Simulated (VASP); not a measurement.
# SrTl (Pm-3m) in VASP: a series of runs

Runs on SrTl. Level: r2SCAN. Tasks: single point, relaxation of cell and atoms.

Program: VASP 6.6.1. These are calculated values, not measurements. Logs are shortened: lines on timing, memory, paths and dates and some standing lists are left out, and cuts for length are marked.

## Step 1: The cell of the first run

Symmetry: Pm-3m, No. 221, cubic system. Conventional cell: a = 4.063 Å, b = 4.063 Å, c = 4.063 Å, α = 90.00°, β = 90.00°, γ = 90.00°. Sr (site symmetry m-3m) has 8 Tl at 3.52 Å as nearest neighbours. Around Tl (site symmetry m-3m) lie 8 Sr at 3.52 Å.

## Step 2: Single point, r2SCAN (cell and atoms relaxed from 1.0 times the given volume)

File POSCAR:

```
SrTl
1.0
    4.0630825676      0.0000000000      0.0000000000
    0.0000000000      4.0630825676      0.0000000000
    0.0000000000      0.0000000000      4.0630825676
Sr Tl
1 1
Direct
    0.0000000000      0.0000000000      0.0000000000
    0.5000000000      0.5000000000      0.5000000000
```

File INCAR.step1:

```
ALGO     = Normal         # electronic algorithm
EDIFF    = 1E-4           # SCF threshold, eV
ENCUT    = 520            # plane-wave cutoff, eV
GGA      = PE             # functional
ISMEAR   = -1             # smearing method
LASPH    = True           # aspherical terms in the spheres
LCHARG   = False          # write CHGCAR
LREAL    = False          # projectors in reciprocal space
LWAVE    = True           # write WAVECAR
NBANDS   = 18             # bands
NELM     = 100            # most SCF steps
PREC     = Accurate       # precision mode
SIGMA    = 0.05           # smearing width, eV
```

File INCAR.step2:

```
ALGO     = Normal         # electronic algorithm
EDIFF    = 1E-6           # SCF threshold, eV
ENCUT    = 520            # plane-wave cutoff, eV
ISIF     = 2              # what is computed and relaxed
ISMEAR   = -1             # smearing method
ISTART   = 1            
LASPH    = True           # aspherical terms in the spheres
LCHARG   = False          # write CHGCAR
LMIXTAU  = True         
LREAL    = False          # projectors in reciprocal space
LWAVE    = False          # write WAVECAR
METAGGA  = R2SCAN         # meta-GGA
NBANDS   = 18             # bands
NELM     = 100            # most SCF steps
PREC     = Accurate       # precision mode
SIGMA    = 0.05           # smearing width, eV
```

File KPOINTS:

```
k-points
0
Gamma
  8 8 8
```

Potentials or basis: VASP PAW PBE potentials, release 64 (Sr_sv, Tl_d).

On the command line:

```bash
$ cat potpaw_PBE.64/Sr_sv/POTCAR potpaw_PBE.64/Tl_d/POTCAR > POTCAR
$ cp INCAR.step1 INCAR
$ mpirun -np 1 vasp_std > vasp.out
$ cp INCAR.step2 INCAR
$ mpirun -np 1 vasp_std > vasp.out
```

OUTCAR:

```text
EDIFF = 1E-6
   ENCUT = 520
   ISIF = 2
   ISMEAR = -1
   ISTART = 1
   LASPH = True
   LREAL = False
   METAGGA = R2SCAN
   NELM = 100
   PREC = Accurate

 ion  position               nearest neighbor table
   1  0.000  0.000  0.000-   2 3.52   2 3.52   2 3.52   2 3.52   2 3.52   2 3.52   2 3.52   2 3.52

   2  0.500  0.500  0.500-   1 3.52   1 3.52   1 3.52   1 3.52   1 3.52   1 3.52   1 3.52   1 3.52

  LATTYP: Found a simple cubic cell.
 ALAT       =     4.0630825676

  Lattice vectors:

 A1 = (   4.0630825676,   0.0000000000,   0.0000000000)
 A2 = (   0.0000000000,   4.0630825676,   0.0000000000)
 A3 = (   0.0000000000,   0.0000000000,   4.0630825676)

Analysis of symmetry for initial positions (statically):
=====================================================================
 Subroutine PRICEL returns:
 Original cell was already a primitive cell.

 Routine SETGRP: Setting up the symmetry group for a
 simple cubic supercell.

 Subroutine GETGRP returns: Found 48 space group operations
 (whereof 48 operations were pure point group operations)
 out of a pool of 48 trial point group operations.

The static configuration has the point symmetry O_h .

Analysis of symmetry for dynamics (positions and initial velocities):
=====================================================================
 Subroutine PRICEL returns:
 Original cell was already a primitive cell.

 Routine SETGRP: Setting up the symmetry group for a
 simple cubic supercell.

 Subroutine GETGRP returns: Found 48 space group operations
 (whereof 48 operations were pure point group operations)
 out of a pool of 48 trial point group operations.

The dynamic configuration has the point symmetry O_h .

 Subroutine INISYM returns: Found 48 space group operations
 (whereof 48 operations are pure point group operations),
 and found     1 'primitive' translations

----------------------------------------------------------------------------------------

                                     Primitive cell

  volume of cell :      67.0760

  direct lattice vectors                    reciprocal lattice vectors
     4.063082568  0.000000000  0.000000000     0.246118552  0.000000000  0.000000000
     0.000000000  4.063082568  0.000000000     0.000000000  0.246118552  0.000000000
     0.000000000  0.000000000  4.063082568     0.000000000  0.000000000  0.246118552

  length of vectors
     4.063082568  4.063082568  4.063082568     0.246118552  0.246118552  0.246118552

  position of ions in fractional coordinates (direct lattice)
     0.000000000  0.000000000  0.000000000
     0.500000000  0.500000000  0.500000000
[... 77 lines left out ...]
   EDIFF  = 0.1E-05   stopping-criterion for ELM
   LREAL  =      F    real-space projection
   EDIFFG = 0.1E-04   stopping-criterion for IOM
   NSW    =      0    number of steps for IOM
   IBRION =     -1    ionic relax: 0-MD 1-quasi-New 2-CG
   NFREE  =      0    steps in history (QN), initial steepest desc. (CG)
   ISIF   =      2    stress and relaxation
   ISYM   =      2    0-nonsym 1-usesym 2-fastsym
   POTIM  = 0.5000    time-step for ionic-motion
   TEBEG  =    0.0;   TEEND  =   0.0 temperature during run
   PSTRESS=    0.0 pullay stress
   NELECT =      23.0000    total number of electrons
   NUPDOWN=      -1.0000    fix difference up-down
   EMIN   =  10.00;   EMAX   =-10.00  energy-range for DOS
   EFERMI =   0.00;   METHOD = LEGACY
   ISMEAR =    -1;   SIGMA  =   0.05  broadening in eV -4-tet -1-fermi 0-gaus
   EFERMI_NEDOS =   21; number of points for ismear=-14 and -15
   IALGO  =     38    algorithm
   IMIX   =      4    mixing-type and parameters
     AMIX     =   0.40;   BMIX     =  1.00
     AMIX_MAG =   1.60;   BMIX_MAG =  1.00
  volume/ion in A,a.u.               =      33.54       226.33
  Fermi-wavevector in a.u.,A,eV,Ry     =   1.145852  2.165346 17.864129  1.312976
  Thomas-Fermi vector in A             =   2.282539
   LORBIT       =      0    0 simple, 1 ext, 2 COOP (PROOUT), +10 PAW based schemes
   METAGGA = R2SCAN    functional components
   LHFCALC =     F    Hartree Fock is set to
   AEXX    =    0.0000 exact exchange contribution
   IVDW    =     0    specifies the selected vdW correction
   LEPSILON=     F    determine dielectric tensor
   LRPA    =     F    only Hartree local field effects (RPA)
 non-spin polarized calculation
  energy-cutoff  :      520.00
  volume of cell :       67.08
 maximum number of plane-waves:      1856
   NGX = 15   NGY = 15   NGZ = 15

 number of electron      22.9999997 magnetization

 Free energy of the ion-electron system (eV)
  ---------------------------------------------------
  ext. energy  EPLUGINS =         0.00000000
  ---------------------------------------------------
  free energy    TOTEN  =       -69.31949234 eV

  energy without entropy =      -69.30678817  energy(sigma->0) =      -69.31314025

 E-fermi :   4.2857     XC(G=0):  -9.8063

 val. band max:        4.1824649769   @ k =   0.2500   0.2500   0.0000
 cond. band min:       4.3350222064   @ k =   0.3750   0.2500   0.1250
 fundamental gap:      0.1525572295
 Fermi energy:         4.2857362608

 k-point     1 :       0.0000    0.0000    0.0000
  band No.  band energies     occupation
      1     -33.0431      2.00000
      2     -14.3756      2.00000
      3     -14.3756      2.00000
      4     -14.3756      2.00000
      5      -7.6282      2.00000
      6      -7.6282      2.00000
[... 481 lines left out ...]
      5      -7.6095      2.00000
      6      -7.5568      2.00000
[... 10 lines left out ...]
     17      10.6309      0.00000
     18      11.2609      0.00000

 [... further k-points ...]

------------------------ aborting loop because EDIFF is reached ----------------------------------------

  FORCE on cell =-STRESS in cart. coord.  units (eV):
  Direction    XX          YY          ZZ          XY          YZ          ZX
  --------------------------------------------------------------------------------------
  -------------------------------------------------------------------------------------
  Total        0.0088690      0.0088690      0.0088690      0.0000000      0.0000000      0.0000000
  in kB        0.2118442      0.2118442      0.2118442      0.0000000      0.0000000      0.0000000
  external PRESSURE =       0.2118442 kB  Pullay stress =       0.0000000 kB

 VOLUME and BASIS-vectors are now :
 -----------------------------------------------------------------------------
  energy-cutoff  :      520.00
  volume of cell :       67.08
      direct lattice vectors                 reciprocal lattice vectors
     4.063082568  0.000000000  0.000000000     0.246118552  0.000000000  0.000000000
     0.000000000  4.063082568  0.000000000     0.000000000  0.246118552  0.000000000
     0.000000000  0.000000000  4.063082568     0.000000000  0.000000000  0.246118552

 POSITION                                       TOTAL-FORCE (eV/Angst)
 -----------------------------------------------------------------------------------
      0.00000      0.00000      0.00000         0.000000      0.000000      0.000000
      2.03154      2.03154      2.03154         0.000000      0.000000      0.000000
 -----------------------------------------------------------------------------------
    total drift:                                0.000000      0.000000      0.000000

  FREE ENERGIE OF THE ION-ELECTRON SYSTEM (eV)
  ---------------------------------------------------
  free  energy   TOTEN  =       -69.3194923358 eV

  energy  without entropy=      -69.3067881671  energy(sigma->0) =      -69.31314025
```

OSZICAR.step1:

```text
N       E                     dE             d eps       ncg     rms          rms(c)
DAV:   1     0.110843319656E+03    0.11084E+03   -0.11804E+04  1260   0.117E+03
DAV:   2    -0.127309408598E+01   -0.11212E+03   -0.11025E+03  1468   0.255E+02
DAV:   3    -0.474280167486E+01   -0.34697E+01   -0.34547E+01  2074   0.350E+01
DAV:   4    -0.478374955373E+01   -0.40948E-01   -0.40890E-01  1566   0.319E+00
DAV:   5    -0.478449470469E+01   -0.74515E-03   -0.74504E-03  1760   0.374E-01    0.160E+01
DAV:   6    -0.472724673190E+01    0.57248E-01   -0.14186E-01  1366   0.269E+00    0.890E+00
DAV:   7    -0.472031629816E+01    0.69304E-02   -0.68961E-02  1378   0.220E+00    0.783E-01
DAV:   8    -0.471918650201E+01    0.11298E-02   -0.12529E-02  1854   0.663E-01    0.110E-01
DAV:   9    -0.471930251004E+01   -0.11601E-03   -0.34835E-04  1172   0.103E-01    0.620E-02
DAV:  10    -0.471935592391E+01   -0.53414E-04   -0.36612E-05   866   0.428E-02
   1 F= -.47193559E+01 E0= -.47125286E+01  d E =-.136547E-01
```

Run time: 2.3 min. Hardware: 1 thread of Intel Xeon Platinum 8375C at 2.90GHz (Ice Lake), shared host; peak memory 0.2 GiB.

What came out:

| Item | Value |
| --- | --- |
| Free energy | -69.3195 eV |
| Pressure | 0.0 GPa |
| Band gap on the k mesh | none (metal or under the smearing width) |

Levels at points of the mesh, in eV from the Fermi level:
```tsv
k point	band 8	band 9	band 10	band 11	band 12	band 13	band 14	band 15	band 16	band 17
(0.00, 0.00, 0.00)	-11.79	-11.79	-8.23	1.53	1.53	2.95	2.95	2.95	4.97	5.40
(0.50, 0.00, 0.00)	-11.78	-11.75	-6.73	-2.98	1.78	1.78	1.98	5.41	6.22	6.74
(0.50, 0.50, 0.00)	-11.83	-11.66	-6.23	-0.96	-0.96	1.34	4.03	4.03	4.87	4.88
(0.50, 0.50, 0.50)	-11.65	-11.65	-4.91	-1.51	-1.51	-1.51	4.72	4.72	4.72	6.64
```

Caveat: the PAW data sets were made with another functional, which shifts forces and pressure a little.

(Continued in part 2 of 2.)
